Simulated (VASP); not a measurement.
# LiCuOF (P4/mmm) in VASP: single point with PBEsol

Aim: the single point of LiCuOF with PBEsol.

Everything below comes from runs of VASP 6.6.1. Logs are shortened: lines on timing, memory, paths and dates and some standing lists are left out, and cuts for length are marked.

**1. The cell of the first run**

It takes space group P4/mmm (No. 123, tetragonal). Conventional cell: a = 2.794 Å, b = 2.794 Å, c = 4.988 Å, α = 90.00°, β = 90.00°, γ = 90.00°. Li (site symmetry 4/mmm) has 4 F at 1.98 Å and 2 O at 2.49 Å within 2.6 Å. Cu (site symmetry 4/mmm) has 4 O at 1.98 Å and 2 F at 2.49 Å within 2.6 Å. O (site symmetry 4/mmm) has 4 Cu at 1.98 Å and 2 Li at 2.49 Å within 2.6 Å. F (site symmetry 4/mmm) has 4 Li at 1.98 Å and 2 Cu at 2.49 Å within 2.6 Å.

**2. Single point, PBEsol**

INCAR

```
SYSTEM = LiCuOF
PREC = Accurate
ENCUT = 750
EDIFF = 1E-6
ISMEAR = -1
SIGMA = 0.05
LREAL = .False.
LASPH = .True.
NELM = 120
ALGO = Normal
ISIF = 2
LWAVE = .False.
LCHARG = .False.
GGA = PS
NBANDS = 22
GGA_COMPAT = .False.
```

KPOINTS

```
regular mesh
0
Gamma
  8 8 4
  0 0 0
```

POSCAR

```
LiCuOF
1.0
    2.7944980000      0.0000000000      0.0000000000
    0.0000000000      2.7944980000      0.0000000000
    0.0000000000      0.0000000000      4.9883930000
Li Cu O F
1 1 1 1
Direct
    0.5000000000      0.5000000000      0.5000000000
    0.0000000000      0.0000000000      0.0000000000
    0.5000000000      0.5000000000      0.0000000000
    0.0000000000      0.0000000000      0.5000000000
```

Potentials or basis: VASP PAW PBE potentials, release 64 (Li_sv, Cu, O, F).

On the command line:

```bash
> cat potpaw_PBE.64/Li_sv/POTCAR potpaw_PBE.64/Cu/POTCAR potpaw_PBE.64/O/POTCAR potpaw_PBE.64/F/POTCAR > POTCAR
> mpirun -np 1 vasp_std > vasp.out
```

OUTCAR:

```text
SYSTEM = LiCuOF
   PREC = Accurate
   ENCUT = 750
   EDIFF = 1E-6
   ISMEAR = -1
   LREAL = .False.
   LASPH = .True.
   NELM = 120
   ISIF = 2
   GGA = PS

 ion  position               nearest neighbor table
   1  0.500  0.500  0.500-   4 1.98   4 1.98   4 1.98   4 1.98
   2  0.000  0.000  0.000-   3 1.98   3 1.98   3 1.98   3 1.98
   3  0.500  0.500  0.000-   2 1.98   2 1.98   2 1.98   2 1.98
   4  0.000  0.000  0.500-   1 1.98   1 1.98   1 1.98   1 1.98

  LATTYP: Found a simple tetragonal cell.
 ALAT       =     2.7944980000
 C/A-ratio  =     1.7850766041

  Lattice vectors:

 A1 = (   2.7944980000,   0.0000000000,   0.0000000000)
 A2 = (   0.0000000000,   2.7944980000,   0.0000000000)
 A3 = (   0.0000000000,   0.0000000000,   4.9883930000)

Analysis of symmetry for initial positions (statically):
=====================================================================
 Subroutine PRICEL returns:
 Original cell was already a primitive cell.

 Routine SETGRP: Setting up the symmetry group for a
 simple tetragonal supercell.

 Subroutine GETGRP returns: Found 16 space group operations
 (whereof 16 operations were pure point group operations)
 out of a pool of 16 trial point group operations.

The static configuration has the point symmetry D_4h.

Analysis of symmetry for dynamics (positions and initial velocities):
=====================================================================
 Subroutine PRICEL returns:
 Original cell was already a primitive cell.

 Routine SETGRP: Setting up the symmetry group for a
 simple tetragonal supercell.

 Subroutine GETGRP returns: Found 16 space group operations
 (whereof 16 operations were pure point group operations)
 out of a pool of 16 trial point group operations.

The dynamic configuration has the point symmetry D_4h.

 Subroutine INISYM returns: Found 16 space group operations
 (whereof 16 operations are pure point group operations),
 and found     1 'primitive' translations

----------------------------------------------------------------------------------------

                                     Primitive cell

  volume of cell :      38.9555

  direct lattice vectors                    reciprocal lattice vectors
     2.794498000  0.000000000  0.000000000     0.357846025  0.000000000  0.000000000
     0.000000000  2.794498000  0.000000000     0.000000000  0.357846025  0.000000000
     0.000000000  0.000000000  4.988393000     0.000000000  0.000000000  0.200465360

  length of vectors
     2.794498000  2.794498000  4.988393000     0.357846025  0.357846025  0.200465360

  position of ions in fractional coordinates (direct lattice)
     0.500000000  0.500000000  0.500000000
     0.000000000  0.000000000  0.000000000
     0.500000000  0.500000000  0.000000000
     0.000000000  0.000000000  0.500000000

  ion indices of the primitive-cell ions
   primitive index   ion index
                 1           1
                 2           2
                 3           3
                 4           4

----------------------------------------------------------------------------------------

 KPOINTS: regular mesh

Automatic generation of k-mesh.
 Grid dimensions read from file:
 generate k-points for:    8    8    4

 Generating k-lattice:

  Cartesian coordinates                     Fractional coordinates (reciprocal lattice)
     0.044730753  0.000000000  0.000000000     0.125000000  0.000000000  0.000000000
     0.000000000  0.044730753  0.000000000     0.000000000  0.125000000  0.000000000
     0.000000000  0.000000000  0.050116340     0.000000000  0.000000000  0.250000000

  Length of vectors
     0.044730753  0.044730753  0.050116340

  Shift w.r.t. Gamma in fractional coordinates (k-lattice)
     0.000000000  0.000000000  0.000000000

 Subroutine IBZKPT returns following result:
 ===========================================

 Found     45 irreducible k-points:

 Following reciprocal coordinates:
            Coordinates               Weight
  0.000000  0.000000  0.000000      1.000000
  0.125000  0.000000  0.000000      4.000000
  0.250000  0.000000  0.000000      4.000000
  0.375000  0.000000  0.000000      4.000000
  0.500000  0.000000  0.000000      2.000000
  0.125000  0.125000  0.000000      4.000000
[... 16 lines left out ...]
  0.375000  0.125000  0.250000     16.000000
  0.500000  0.125000  0.250000      8.000000
 [... further k-points ...]
   k-points           NKPTS =     45   k-points in BZ     NKDIM =     45   number of bands    NBANDS=     22
   number of dos      NEDOS =    301   number of ions     NIONS =      4
   total plane-waves  NPLWV =  37632
   dimension x,y,z NGX =    28 NGY =   28 NGZ =   48
   dimension x,y,z NGXF=    56 NGYF=   56 NGZF=   96
   ions per type =               1   1   1   1
   NGX,Y,Z   is equivalent  to a cutoff of  16.66, 16.66, 16.00 a.u.
   NGXF,Y,Z  is equivalent  to a cutoff of  33.31, 33.31, 31.99 a.u.
 SYSTEM =  LiCuOF
   PREC   = accura    normal or accurate (medium, high low for compatibility)
   ISTART =      0    job   : 0-new  1-cont  2-samecut
   ICHARG =      2    charge: 1-file 2-atom 10-const
   ISPIN  =      1    spin polarized calculation?
   LNONCOLLINEAR =      F non collinear calculations
   LSORBIT =      F    spin-orbit coupling
   LASPH  =      T    aspherical Exc in radial PAW
   ENCUT  =  750.0 eV  55.12 Ry    7.42 a.u.   6.24  6.24 11.14*2*pi/ulx,y,z
   NELM   =    120;   NELMIN=  2; NELMDL= -5     # of ELM steps
   EDIFF  = 0.1E-05   stopping-criterion for ELM
   LREAL  =      F    real-space projection
   EDIFFG = 0.1E-04   stopping-criterion for IOM
   NSW    =      0    number of steps for IOM
   IBRION =     -1    ionic relax: 0-MD 1-quasi-New 2-CG
   NFREE  =      0    steps in history (QN), initial steepest desc. (CG)
   ISIF   =      2    stress and relaxation
   ISYM   =      2    0-nonsym 1-usesym 2-fastsym
   POTIM  = 0.5000    time-step for ionic-motion
   TEBEG  =    0.0;   TEEND  =   0.0 temperature during run
   PSTRESS=    0.0 pullay stress
   NELECT =      27.0000    total number of electrons
   NUPDOWN=      -1.0000    fix difference up-down
   EMIN   =  10.00;   EMAX   =-10.00  energy-range for DOS
   EFERMI =   0.00;   METHOD = LEGACY
   ISMEAR =    -1;   SIGMA  =   0.05  broadening in eV -4-tet -1-fermi 0-gaus
   EFERMI_NEDOS =   21; number of points for ismear=-14 and -15
   IALGO  =     38    algorithm
   IMIX   =      4    mixing-type and parameters
     AMIX     =   0.40;   BMIX     =  1.00
     AMIX_MAG =   1.60;   BMIX_MAG =  1.00
  volume/ion in A,a.u.               =       9.74        65.72
  Fermi-wavevector in a.u.,A,eV,Ry     =   1.448794  2.737824 28.558687  2.099004
  Thomas-Fermi vector in A             =   2.566594
   LORBIT       =      0    0 simple, 1 ext, 2 COOP (PROOUT), +10 PAW based schemes
   GGA     = PS    functional components
   LHFCALC =     F    Hartree Fock is set to
   AEXX    =    0.0000 exact exchange contribution
   IVDW    =     0    specifies the selected vdW correction
   LEPSILON=     F    determine dielectric tensor
   LRPA    =     F    only Hartree local field effects (RPA)
 non-spin polarized calculation
  energy-cutoff  :      750.00
  volume of cell :       38.96
 maximum number of plane-waves:      1848
 NGX is ok and might be reduce to    28
   NGX = 13   NGY = 13   NGZ = 23

 number of electron      27.0000003 magnetization

 Free energy of the ion-electron system (eV)
  ---------------------------------------------------
  ext. energy  EPLUGINS =         0.00000000
  ---------------------------------------------------
  free energy    TOTEN  =       -20.07759021 eV

  energy without entropy =      -20.06024043  energy(sigma->0) =      -20.06891532

 E-fermi :   3.0220     XC(G=0): -10.9130

 val. band max:        3.0170130683   @ k =   0.2500   0.1250   0.2500
 cond. band min:       3.0384591095   @ k =   0.2500   0.2500   0.5000
 fundamental gap:      0.0214460412
 Fermi energy:         3.0220181194

 k-point     1 :       0.0000    0.0000    0.0000
  band No.  band energies     occupation
      1     -40.2137      2.00000
      2     -19.3552      2.00000
      3     -15.6046      2.00000
      4      -2.5310      2.00000
      5      -0.3497      2.00000
      6      -0.3497      2.00000
[... 14 lines left out ...]
     21      20.9333      0.00000
     22      21.7575      0.00000

 k-point     2 :       0.1250    0.0000    0.0000
  band No.  band energies     occupation
      1     -40.2097      2.00000
      2     -19.3336      2.00000
      3     -15.4895      2.00000
      4      -2.4112      2.00000
      5      -0.9748      2.00000
      6      -0.5806      2.00000
[... 14 lines left out ...]
     21      20.7280      0.00000
     22      21.9954      0.00000

 k-point     3 :       0.2500    0.0000    0.0000
  band No.  band energies     occupation
      1     -40.2000      2.00000
      2     -19.2810      2.00000
      3     -15.1930      2.00000
      4      -2.3993      2.00000
      5      -2.0790      2.00000
      6      -1.4231      2.00000
[... 14 lines left out ...]
     21      20.2393      0.00000
     22      22.6243      0.00000

 k-point     4 :       0.3750    0.0000    0.0000
  band No.  band energies     occupation
      1     -40.1903      2.00000
      2     -19.2277      2.00000
      3     -14.8640      2.00000
      4      -3.5958      2.00000
      5      -1.9835      2.00000
      6      -1.6082      2.00000
[... 14 lines left out ...]
     21      19.7992      0.00000
     22      21.0502      0.00000

 k-point     5 :       0.5000    0.0000    0.0000
  band No.  band energies     occupation
      1     -40.1862      2.00000
      2     -19.2054      2.00000
      3     -14.7158      2.00000
      4      -4.0558      2.00000
      5      -2.1752      2.00000
      6      -1.7997      2.00000
[... 14 lines left out ...]
     21      19.6812      0.00000
     22      20.3779      0.00000

 k-point     6 :       0.1250    0.1250    0.0000
  band No.  band energies     occupation
      1     -40.2058      2.00000
      2     -19.3094      2.00000
      3     -15.3840      2.00000
      4      -2.2917      2.00000
      5      -1.4440      2.00000
      6      -1.0106      2.00000
[... 14 lines left out ...]
     21      19.5830      0.00000
     22      20.5077      0.00000

 k-point     7 :       0.2500    0.1250    0.0000
  band No.  band energies     occupation
      1     -40.1964      2.00000
      2     -19.2503      2.00000
      3     -15.1138      2.00000
      4      -2.5188      2.00000
      5      -1.9601      2.00000
      6      -1.5653      2.00000
[... 324 lines left out ...]
      6      -2.1130      2.00000
[... 14 lines left out ...]
     21      19.5186      0.00000
     22      20.2380      0.00000

 k-point    21 :       0.1250    0.1250    0.2500
  band No.  band energies     occupation
      1     -40.2058      2.00000
      2     -19.3028      2.00000
      3     -15.3983      2.00000
      4      -2.1620      2.00000
      5      -1.4034      2.00000
      6      -0.9584      2.00000
[... 14 lines left out ...]
     21      19.6322      0.00000
     22      21.4901      0.00000

 k-point    22 :       0.2500    0.1250    0.2500
  band No.  band energies     occupation
      1     -40.1964      2.00000
      2     -19.2453      2.00000
      3     -15.1231      2.00000
      4      -2.6213      2.00000
      5      -1.8021      2.00000
      6      -1.5109      2.00000
[... 14 lines left out ...]
     21      19.0274      0.00000
     22      20.1130      0.00000

 k-point    23 :       0.3750    0.1250    0.2500
  band No.  band energies     occupation
      1     -40.1870      2.00000
      2     -19.1867      2.00000
      3     -14.8213      2.00000
      4      -3.5260      2.00000
      5      -2.0646      2.00000
      6      -1.8432      2.00000
[... 14 lines left out ...]
     21      18.9686      0.00000
     22      19.4486      0.00000

 k-point    24 :       0.5000    0.1250    0.2500
  band No.  band energies     occupation
      1     -40.1831      2.00000
      2     -19.1621      2.00000
      3     -14.6869      2.00000
      4      -3.8996      2.00000
      5      -2.2457      2.00000
      6      -2.0146      2.00000
[... 14 lines left out ...]
     21      19.0267      0.00000
     22      19.2593      0.00000

 [... further k-points ...]

------------------------ aborting loop because EDIFF is reached ----------------------------------------

  FORCE on cell =-STRESS in cart. coord.  units (eV):
  Direction    XX          YY          ZZ          XY          YZ          ZX
  --------------------------------------------------------------------------------------
  -------------------------------------------------------------------------------------
  Total       -1.4103586     -1.4103586     -0.5725622      0.0000000      0.0000000      0.0000000
  in kB      -58.0058613    -58.0058613    -23.5485945      0.0000000      0.0000000      0.0000000
  external PRESSURE =     -46.5201057 kB  Pullay stress =       0.0000000 kB

 VOLUME and BASIS-vectors are now :
 -----------------------------------------------------------------------------
  energy-cutoff  :      750.00
  volume of cell :       38.96
      direct lattice vectors                 reciprocal lattice vectors
     2.794498000  0.000000000  0.000000000     0.357846025  0.000000000  0.000000000
     0.000000000  2.794498000  0.000000000     0.000000000  0.357846025  0.000000000
     0.000000000  0.000000000  4.988393000     0.000000000  0.000000000  0.200465360

 POSITION                                       TOTAL-FORCE (eV/Angst)
 -----------------------------------------------------------------------------------
      1.39725      1.39725      2.49420         0.000000      0.000000      0.000000
      0.00000      0.00000      0.00000         0.000000      0.000000      0.000000
      1.39725      1.39725      0.00000         0.000000      0.000000      0.000000
      0.00000      0.00000      2.49420         0.000000      0.000000      0.000000
 -----------------------------------------------------------------------------------
    total drift:                               -0.000000      0.000000     -0.000000

  FREE ENERGIE OF THE ION-ELECTRON SYSTEM (eV)
  ---------------------------------------------------
  free  energy   TOTEN  =       -20.0775902093 eV

  energy  without entropy=      -20.0602404306  energy(sigma->0) =      -20.06891532
```

Run time: 2.4 min. Hardware: 1 thread of Intel Xeon 8481C, shared host; peak memory 0.23 GiB.

What came out:

```yaml
Free_energy: -20.0776 eV
Pressure: -4.7 GPa
Band_gap_on_the_k_mesh: zero (an odd number of electrons rules out a gap without spin polarisation)
```

Levels at points of the mesh, in eV from the Fermi level:
```csv
k point,band 12,band 13,band 14,band 15,band 16,band 17
"(0.00, 0.00, 0.00)",-1.65,-1.57,-1.57,2.87,8.51,9.78
"(0.50, 0.00, 0.00)",-1.05,-0.14,1.79,7.88,8.23,8.36
"(0.50, 0.50, 0.00)",-1.45,-1.43,-1.22,6.35,11.68,11.68
"(0.00, 0.00, 0.50)",-1.51,-1.51,-0.97,4.19,6.52,11.19
"(0.50, 0.00, 0.50)",-0.33,-0.10,1.79,5.87,6.82,9.76
"(0.50, 0.50, 0.50)",-1.45,-1.22,-0.98,7.18,11.59,11.62
```

Caveat: the cell stands under tension; the PAW data sets were made with another functional, which shifts forces and pressure a little; an odd number of electrons without spin polarisation forces a metal; a magnetic or distorted state may lie lower; semilocal functionals often make such compounds metallic where correlation or magnetic order opens a gap, which also shifts bond lengths.

The gap in the log of VASP goes by the Fermi energy; the results here count the filled bands.